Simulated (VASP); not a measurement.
# Band gap of MgF2 (Sellaite) at several levels of theory

How does the band gap of MgF2 (Sellaite) depend on the functional? The starting structure is a measured crystal structure from the Crystallography Open Database. Cell and atoms stay as given. Meshes and data sets differ where the inputs say so.

Method: Kohn-Sham DFT with plane waves and PAW; LDA, PBE, r2SCAN, TB-mBJ and HSE06, in VASP 6.6.1.

## Step 1: Starting point

It takes space group P4_2/mnm (No. 136, tetragonal). The conventional cell has a = 4.621 Å, b = 4.621 Å, c = 3.016 Å, α = 90.00°, β = 90.00°, γ = 90.00°. Mg has 6 F at 1.98 Å nearest. Nearest to F lie 3 Mg at 1.98 Å. Farther neighbours and most contacts between anions are not listed.

Coordinates:

```xyz
6
Lattice="4.6213 0.0000 0.0000 0.0000 4.6213 0.0000 0.0000 0.0000 3.0159" Properties=species:S:1:pos:R:3 pbc="T T T"
Mg    2.3106    2.3106    1.5079
Mg    0.0000    0.0000    0.0000
F     3.7100    0.9113    1.5079
F     3.2220    3.2220    0.0000
F     0.9113    3.7100    1.5079
F     1.3993    1.3993    0.0000
```

## Step 2: Bands with LDA

LDA, the lowest rung, knows the local density alone.

INCAR

```
SYSTEM = MgF2
PREC = Accurate
ENCUT = 460
EDIFF = 1E-06
NELM = 100
ISMEAR = 0
SIGMA = 0.03
LREAL = .FALSE.
ALGO = Normal
GGA = CA
NBANDS = 32
LORBIT = 11
LWAVE = .FALSE.
LCHARG = .FALSE.
KPAR = 8
LASPH = .TRUE.
```

POSCAR

```
MgF2
1.0
    4.6213000000      0.0000000000      0.0000000000
    0.0000000000      4.6213000000      0.0000000000
    0.0000000000      0.0000000000      3.0159000000
Mg F
2 4
Direct
    0.5000000000      0.5000000000      0.5000000000
    0.0000000000      0.0000000000      0.0000000000
    0.8028000000      0.1972000000      0.5000000000
    0.6972000000      0.6972000000      0.0000000000
    0.1972000000      0.8028000000      0.5000000000
    0.3028000000      0.3028000000      0.0000000000
```

KPOINTS

```
Automatic mesh
0
Gamma
6 6 8
0 0 0
```

KPOINTS_OPT

```
Line mode
8
Line-mode
Reciprocal
  0.00000000   0.00000000   0.00000000 GAMMA
  0.00000000   0.50000000   0.00000000 X

  0.00000000   0.50000000   0.00000000 X
  0.50000000   0.50000000   0.00000000 M

  0.50000000   0.50000000   0.00000000 M
  0.00000000   0.00000000   0.00000000 GAMMA

  0.00000000   0.00000000   0.00000000 GAMMA
  0.00000000   0.00000000   0.50000000 Z

  0.00000000   0.00000000   0.50000000 Z
  0.00000000   0.50000000   0.50000000 R

  0.00000000   0.50000000   0.50000000 R
  0.50000000   0.50000000   0.50000000 A

  0.50000000   0.50000000   0.50000000 A
  0.00000000   0.00000000   0.50000000 Z

  0.00000000   0.50000000   0.00000000 X
  0.00000000   0.50000000   0.50000000 R

  0.50000000   0.50000000   0.00000000 M
  0.50000000   0.50000000   0.50000000 A
```

Potentials, in the order of the species: Mg and F (LDA family, release 64).

Run with:

```bash
mpirun -np 8 vasp_std
```

Output:

```text
[banner, memory and clock lines left out]
running    8 mpi-ranks, on    1 nodes
 distrk:  each k-point on    1 cores,    8 groups
 distr:  one band on    1 cores,    1 groups

 POSCAR found type information on POSCAR MgF
 POSCAR found :  2 types and       6 ions
|                                                                             |
|           W    W    AA    RRRRR   N    N  II  N    N   GGGG   !!!           |
|           W    W   A  A   R    R  NN   N  II  NN   N  G    G  !!!           |
|           W    W  A    A  R    R  N N  N  II  N N  N  G       !!!           |
|           W WW W  AAAAAA  RRRRR   N  N N  II  N  N N  G  GGG   !            |
|           WW  WW  A    A  R   R   N   NN  II  N   NN  G    G                |
|           W    W  A    A  R    R  N    N  II  N    N   GGGG   !!!           |
|                                                                             |
|     For optimal performance we recommend to set                             |
|       NCORE = 2 up to number-of-cores-per-socket                            |
|     NCORE specifies how many cores store one orbital (NPAR=cpu/NCORE).      |
|     This setting can greatly improve the performance of VASP for DFT.       |
|     The default, NCORE=1 might be grossly inefficient on modern             |
|     multi-core architectures or massively parallel machines. Do your        |
|     Unfortunately you need to use the default for GW and RPA                |
|     calculations (for HF NCORE is supported but not extensively tested      |
|     yet).                                                                   |
|                                                                             |

 LDA part: xc-table for (Slater(with rela. corr.)+CA(PZ))
 , standard interpolation
 POSCAR, INCAR and KPOINTS ok, starting setup
 FFT: planning ... GRIDC
 FFT: planning ... GRID_SOFT
 FFT: planning ... GRID
 WAVECAR not read
 entering main loop
       N       E                     dE             d eps       ncg     rms          rms(c)
DAV:   1     0.128391518504E+03    0.12839E+03   -0.16081E+04  3432   0.851E+02
DAV:   2    -0.321251205656E+02   -0.16052E+03   -0.15596E+03  3848   0.230E+02
DAV:   3    -0.375520360654E+02   -0.54269E+01   -0.54080E+01  3904   0.374E+01
DAV:   4    -0.375747538348E+02   -0.22718E-01   -0.22717E-01  3432   0.277E+00
DAV:   5    -0.375748529788E+02   -0.99144E-04   -0.99144E-04  3912   0.167E-01    0.939E+00
DAV:   6    -0.351427093451E+02    0.24321E+01   -0.55142E+00  3456   0.149E+01    0.286E+00
DAV:   7    -0.350903012333E+02    0.52408E-01   -0.60027E-02  3488   0.136E+00    0.179E+00
DAV:   8    -0.350611423788E+02    0.29159E-01   -0.35144E-02  3616   0.147E+00    0.218E-01
DAV:   9    -0.350608591952E+02    0.28318E-03   -0.41923E-04  3688   0.131E-01    0.113E-01
DAV:  10    -0.350608748982E+02   -0.15703E-04   -0.11574E-04  3672   0.653E-02    0.160E-02
DAV:  11    -0.350608717465E+02    0.31518E-05   -0.97990E-06  3696   0.211E-02    0.364E-03
DAV:  12    -0.350608717361E+02    0.10395E-07   -0.14610E-07  2152   0.336E-03
   1 F= -.35060872E+02 E0= -.35060872E+02  d E =-.176690E-31
 Start KPOINTS_OPT (optional k-point list driver)
k-point batch [1-50\72]
       N       E                     dE             ncg
DAV:   1    -0.429941516527E+04   -0.40359E+05     3360
DAV:   2    -0.121287762124E+05   -0.78294E+04     3920
DAV:   3    -0.124058260942E+05   -0.27705E+03     3896
DAV:   4    -0.124070297293E+05   -0.12036E+01     3496
DAV:   5    -0.124070350110E+05   -0.52817E-02     3856
DAV:   6    -0.124070350394E+05   -0.28455E-04     3480
DAV:   7    -0.124070350396E+05   -0.20378E-06     3080
k-point batch [51-72\72]
       N       E                     dE             ncg
DAV:   1     0.243678566318E+05   -0.23515E+05     1520
DAV:   2     0.210171832483E+05   -0.33507E+04     1696
DAV:   3     0.209033218572E+05   -0.11386E+03     1720
DAV:   4     0.209028222411E+05   -0.49962E+00     1488
DAV:   5     0.209028200278E+05   -0.22133E-02     1672
DAV:   6     0.209028200158E+05   -0.12015E-04     1512
DAV:   7     0.209028200157E+05   -0.10504E-06     1304
```

The job ended after 11 s (8 MPI ranks of AMD EPYC 9R45, shared host; peak memory 1.8 GiB; 84 s of CPU time).

Lines that name or quote the potential files are left out of all logs, and their timing lines are given in words.

From OUTCAR (step 2):

```text
ion  position               nearest neighbor table
   1  0.500  0.500  0.500-   3 1.98   5 1.98   4 1.98   6 1.98   4 1.98   6 1.98   2 3.60   2 3.60
                             2 3.60   2 3.60   2 3.60   2 3.60   2 3.60   2 3.60
   2  0.000  0.000  0.000-   4 1.98   6 1.98   5 1.98   3 1.98   3 1.98   5 1.98   1 3.60   1 3.60
                             1 3.60   1 3.60   1 3.60   1 3.60   1 3.60   1 3.60
   3  0.803  0.197  0.500-   1 1.98   2 1.98   2 1.98
   4  0.697  0.697  0.000-   2 1.98   1 1.98   1 1.98
   5  0.197  0.803  0.500-   1 1.98   2 1.98   2 1.98
   6  0.303  0.303  0.000-   2 1.98   1 1.98   1 1.98

  LATTYP: Found a simple tetragonal cell.
 ALAT       =     4.6213000000
 C/A-ratio  =     0.6526085733

 Subroutine GETGRP returns: Found 16 space group operations
 (whereof  8 operations were pure point group operations)

The static configuration has the point symmetry D_2h.
 The point group associated with its full space group is D_4h.

 Found     50 irreducible k-points:

   k-points           NKPTS =     50   k-points in BZ     NKDIM =     50   number of bands    NBANDS=     32

   dimension x,y,z NGX =    32 NGY =   32 NGZ =   24
   dimension x,y,z NGXF=    64 NGYF=   64 NGZF=   48

   ENCUT  =  460.0 eV  33.81 Ry    5.81 a.u.   8.08  8.08  5.27*2*pi/ulx,y,z

   NELECT =      32.0000    total number of electrons

 k-points in reciprocal lattice and weights: Automatic mesh
   0.00000000  0.00000000  0.00000000       0.003
   0.16666667  0.00000000  0.00000000       0.014
   0.33333333  0.00000000  0.00000000       0.014
   0.50000000  0.00000000  0.00000000       0.007
   0.16666667  0.16666667  0.00000000       0.014
   0.33333333  0.16666667  0.00000000       0.028
   0.50000000  0.16666667  0.00000000       0.014
   0.33333333  0.33333333  0.00000000       0.014
   0.50000000  0.33333333  0.00000000       0.014
[...]
0.50000000  0.33333333  0.50000000       0.014
   0.50000000  0.50000000  0.50000000       0.003

 average (electrostatic) potential at core
       1 -37.9996       2 -37.9996       3 -77.3668       4 -77.3668       5 -77.3668
       6 -77.3668

 E-fermi :  -1.2753

 k-point     1 :       0.0000    0.0000    0.0000
  band No.  band energies     occupation
    ...
     12      -2.7657      2.00000
     13      -2.2501      2.00000
     14      -1.8561      2.00000
     15      -1.8561      2.00000
     16      -1.5141      2.00000
     17       5.3532      0.00000
     18      10.4356      0.00000
     19      10.4356      0.00000
     20      11.9367      0.00000
     21      12.5853      0.00000
    ...

 k-point     2 :       0.1667    0.0000    0.0000
  band No.  band energies     occupation
    ...
     12      -2.7322      2.00000
     13      -2.2852      2.00000
     14      -2.1129      2.00000
     15      -1.8771      2.00000
     16      -1.5863      2.00000
     17       5.7055      0.00000
     18       9.9599      0.00000
     19      10.6124      0.00000
     20      12.0385      0.00000
     21      12.8743      0.00000
    ...

 k-point     3 :       0.3333    0.0000    0.0000
  band No.  band energies     occupation
    ...
     12      -2.7139      2.00000
     13      -2.6386      2.00000
     14      -2.3806      2.00000
     15      -1.9216      2.00000
     16      -1.7669      2.00000
     17       6.6037      0.00000
     18       8.9513      0.00000
     19      11.0952      0.00000
     20      12.0521      0.00000
     21      13.3726      0.00000
    ...

  Total       -2.8812929     -2.8812929     -2.2501433      0.0000000      0.0000000      0.0000000
  in kB      -71.6725294    -71.6725294    -55.9726023      0.0000000      0.0000000      0.0000000
  external PRESSURE =     -66.4392203 kB  Pullay stress =       0.0000000 kB

  energy-cutoff  :      460.00
  volume of cell :       64.41
      direct lattice vectors                 reciprocal lattice vectors
     4.621300000  0.000000000  0.000000000     0.216389328  0.000000000  0.000000000
     0.000000000  4.621300000  0.000000000     0.000000000  0.216389328  0.000000000
     0.000000000  0.000000000  3.015900000     0.000000000  0.000000000  0.331575981

 POSITION                                       TOTAL-FORCE (eV/Angst)
 -----------------------------------------------------------------------------------
      2.31065      2.31065      1.50795         0.000000      0.000000      0.000000
      0.00000      0.00000      0.00000         0.000000      0.000000      0.000000
      3.70998      0.91132      1.50795         0.013714     -0.013714      0.000000
      3.22197      3.22197      0.00000        -0.013714     -0.013714      0.000000
      0.91132      3.70998      1.50795        -0.013714      0.013714      0.000000
      1.39933      1.39933      0.00000         0.013714      0.013714     -0.000000
 -----------------------------------------------------------------------------------
    total drift:                                0.000000      0.000000      0.000000

  FREE ENERGIE OF THE ION-ELECTRON SYSTEM (eV)
  ---------------------------------------------------
  free  energy   TOTEN  =       -35.0608717361 eV

  energy  without entropy=      -35.0608717361  energy(sigma->0) =      -35.06087174

 total charge
# of ion       s       p       d       tot
------------------------------------------
    1        0.133   0.173   0.081   0.387
    2        0.133   0.173   0.081   0.387
    3        1.732   4.410   0.000   6.141
    4        1.732   4.410   0.000   6.141
    5        1.732   4.410   0.000   6.141
    6        1.732   4.410   0.000   6.141
--------------------------------------------------
tot          7.193  17.984   0.162  25.340

[... 3 further parts left out ...]
```

At this level the cell is under a tension of 6.6 GPa, so at these settings it is away from equilibrium.

LDA gives a direct gap of 6.867 eV.

## Step 3: Bands with PBE

PBE, the usual starting point, adds the gradient of the density.

Changes to INCAR since step 2:

```diff
@@ -9,3 +9,3 @@
 ALGO = Normal
-GGA = CA
+GGA = PE
 NBANDS = 32
```

POSCAR is that of step 2.

KPOINTS is that of step 2.

KPOINTS_OPT is that of step 2.

Potentials, in the order of the species: Mg and F (PBE family, release 64).

Run with:

```bash
mpirun -np 8 vasp_std
```

Output:

```text
[banner, memory and clock lines left out]
running    8 mpi-ranks, on    1 nodes
[...]
[... a notice as in an earlier step ...]

 LDA part: xc-table for (Slater+PW92), standard interpolation
 POSCAR, INCAR and KPOINTS ok, starting setup
[...]
entering main loop
       N       E                     dE             d eps       ncg     rms          rms(c)
DAV:   1     0.135462757754E+03    0.13546E+03   -0.16119E+04  3416   0.851E+02
DAV:   2    -0.284581507997E+02   -0.16392E+03   -0.15933E+03  3856   0.233E+02
DAV:   3    -0.340299282081E+02   -0.55718E+01   -0.55527E+01  3888   0.381E+01
DAV:   4    -0.340541950217E+02   -0.24267E-01   -0.24266E-01  3472   0.288E+00
[...]
DAV:  10    -0.315001777284E+02   -0.48883E-03   -0.84562E-04  3408   0.158E-01    0.215E-02
DAV:  11    -0.315001798270E+02   -0.20986E-05   -0.67252E-06  3880   0.182E-02    0.817E-03
DAV:  12    -0.315001798924E+02   -0.65480E-07   -0.21367E-06  3256   0.106E-02
   1 F= -.31500180E+02 E0= -.31500180E+02  d E =-.142849E-31
 Start KPOINTS_OPT (optional k-point list driver)
k-point batch [1-50\72]
       N       E                     dE             ncg
DAV:   1    -0.362001623723E+04   -0.39680E+05     3352
DAV:   2    -0.116201428885E+05   -0.80001E+04     3928
DAV:   3    -0.119039432925E+05   -0.28380E+03     3904
DAV:   4    -0.119052763925E+05   -0.13331E+01     3496
DAV:   5    -0.119052832311E+05   -0.68386E-02     3856
DAV:   6    -0.119052832765E+05   -0.45395E-04     3592
DAV:   7    -0.119052832768E+05   -0.32806E-06     3064
k-point batch [51-72\72]
       N       E                     dE             ncg
DAV:   1     0.246281677961E+05   -0.23255E+05     1528
DAV:   2     0.212397318449E+05   -0.33884E+04     1720
DAV:   3     0.211250684952E+05   -0.11466E+03     1728
DAV:   4     0.211245251317E+05   -0.54336E+00     1520
DAV:   5     0.211245223033E+05   -0.28285E-02     1688
DAV:   6     0.211245222841E+05   -0.19115E-04     1552
DAV:   7     0.211245222840E+05   -0.14112E-06     1344
```

Wall time 12 s (8 MPI ranks); peak memory 1.9 GiB.

OUTCAR, selected parts (step 3):

```text
  Total        1.1356453      1.1356453      1.9352149      0.0000000      0.0000000      0.0000000
  in kB       28.2493226     28.2493226     48.1387168      0.0000000      0.0000000      0.0000000
  external PRESSURE =      34.8791207 kB  Pullay stress =       0.0000000 kB

 POSITION                                       TOTAL-FORCE (eV/Angst)
 -----------------------------------------------------------------------------------
      2.31065      2.31065      1.50795         0.000000      0.000000     -0.000000
      0.00000      0.00000      0.00000         0.000000      0.000000     -0.000000
      3.70998      0.91132      1.50795        -0.038237      0.038237      0.000000
      3.22197      3.22197      0.00000         0.038237      0.038237      0.000000
      0.91132      3.70998      1.50795         0.038237     -0.038237     -0.000000
      1.39933      1.39933      0.00000        -0.038237     -0.038237     -0.000000
 -----------------------------------------------------------------------------------
    total drift:                                0.000000      0.000000      0.000000

  FREE ENERGIE OF THE ION-ELECTRON SYSTEM (eV)
  ---------------------------------------------------
  free  energy   TOTEN  =       -31.5001798924 eV

  energy  without entropy=      -31.5001798924  energy(sigma->0) =      -31.50017989

[... 2 parts as in an earlier step ...]

[... 1 further part left out ...]
[key lines of the parts left out:]
E-fermi :  -0.8973
```

PBE gives a direct gap of 7.209 eV. The least gap is +0.342 eV from that of LDA.

## Step 4: Bands with r2SCAN

r2SCAN adds the kinetic-energy density, costs more than a GGA and is run with LASPH.

Changes to INCAR since step 3:

```diff
@@ -9,3 +9,4 @@
 ALGO = Normal
-GGA = PE
+METAGGA = R2SCAN
+LASPH = .TRUE.
 NBANDS = 32
@@ -15,2 +16 @@
 KPAR = 8
-LASPH = .TRUE.
```

POSCAR is that of step 3.

KPOINTS is that of step 3.

KPOINTS_OPT is that of step 3.

Run with:

```bash
mpirun -np 8 vasp_std
```

Output:

```text
[banner, memory and clock lines left out]
running    8 mpi-ranks, on    1 nodes
[...]
[... a notice as in an earlier step ...]

|                                                                             |
|               ----> ADVICE to this user running VASP <----                  |
|                                                                             |
|     You enforced a specific xc type in the INCAR file but a different       |
|     [... a line on the potential file left out ...]
|     I HOPE YOU KNOW WHAT YOU ARE DOING!                                     |
|                                                                             |

 LDA part: xc-table for (None), standard interpolation
 POSCAR, INCAR and KPOINTS ok, starting setup
[...]
entering main loop
       N       E                     dE             d eps       ncg     rms          rms(c)
DAV:   1     0.119191532200E+03    0.11919E+03   -0.16541E+04  3440   0.873E+02
DAV:   2    -0.499262690555E+02   -0.16912E+03   -0.16433E+03  3864   0.241E+02
[...]
DAV:  12    -0.438565941976E+02    0.14131E-05   -0.12496E-04  3456   0.768E-02    0.257E-02
DAV:  13    -0.438565877896E+02    0.64080E-05   -0.13822E-05  3632   0.256E-02    0.483E-03
DAV:  14    -0.438565875488E+02    0.24082E-06   -0.11038E-06  2712   0.783E-03
   1 F= -.43856588E+02 E0= -.43856588E+02  d E =-.288712E-11
 Start KPOINTS_OPT (optional k-point list driver)
k-point batch [1-50\72]
       N       E                     dE             ncg
DAV:   1    -0.479757309766E+04   -0.40857E+05     3352
DAV:   2    -0.131129557478E+05   -0.83154E+04     3936
DAV:   3    -0.133961197251E+05   -0.28316E+03     3904
DAV:   4    -0.133973377975E+05   -0.12181E+01     3520
DAV:   5    -0.133973438157E+05   -0.60181E-02     3832
DAV:   6    -0.133973438559E+05   -0.40254E-04     3600
DAV:   7    -0.133973438562E+05   -0.30357E-06     3040
k-point batch [51-72\72]
       N       E                     dE             ncg
DAV:   1     0.241044642110E+05   -0.23779E+05     1528
DAV:   2     0.205831909876E+05   -0.35213E+04     1728
DAV:   3     0.204686519823E+05   -0.11454E+03     1736
DAV:   4     0.204681551574E+05   -0.49682E+00     1520
DAV:   5     0.204681526690E+05   -0.24885E-02     1688
DAV:   6     0.204681526520E+05   -0.16962E-04     1560
DAV:   7     0.204681526519E+05   -0.13048E-06     1336
```

It took 42 s on 8 MPI ranks; peak memory 1.9 GiB.

Parts of OUTCAR (step 4):

```text
  Total       -0.8722011     -0.8722011     -0.2821177     -0.0000000      0.0000000      0.0000000
  in kB      -21.6961137    -21.6961137     -7.0177140     -0.0000000      0.0000000      0.0000000
  external PRESSURE =     -16.8033138 kB  Pullay stress =       0.0000000 kB

 POSITION                                       TOTAL-FORCE (eV/Angst)
 -----------------------------------------------------------------------------------
      2.31065      2.31065      1.50795         0.000000     -0.000000      0.000000
      0.00000      0.00000      0.00000         0.000000     -0.000000      0.000000
      3.70998      0.91132      1.50795        -0.012381      0.012381      0.000000
      3.22197      3.22197      0.00000         0.012381      0.012381      0.000000
      0.91132      3.70998      1.50795         0.012381     -0.012381      0.000000
      1.39933      1.39933      0.00000        -0.012381     -0.012381      0.000000
 -----------------------------------------------------------------------------------
    total drift:                                0.000000      0.000000      0.000000

  FREE ENERGIE OF THE ION-ELECTRON SYSTEM (eV)
  ---------------------------------------------------
  free  energy   TOTEN  =       -43.8565875488 eV

  energy  without entropy=      -43.8565875488  energy(sigma->0) =      -43.85658755

[... 2 parts as in an earlier step ...]

[... 1 further part left out ...]
[key lines of the parts left out:]
E-fermi :  -1.6658
```

r2SCAN gives a direct gap of 8.120 eV. The least gap is +1.252 eV from that of LDA.

(Continued in part 2 of 2.)

[Lines on the potential files, build, host, timing and source positions are cut from VASP's logs without a mark.]

[Logs are printed without paths, hosts, clocks, repeated set-up lines and the standing remarks that a program may print on its own settings, such as how far it seeks lower states.]

[Hosts, paths, dates, database ids (printed as entryN), source tags and the programs' standing remarks are cut or masked in the printed files.]
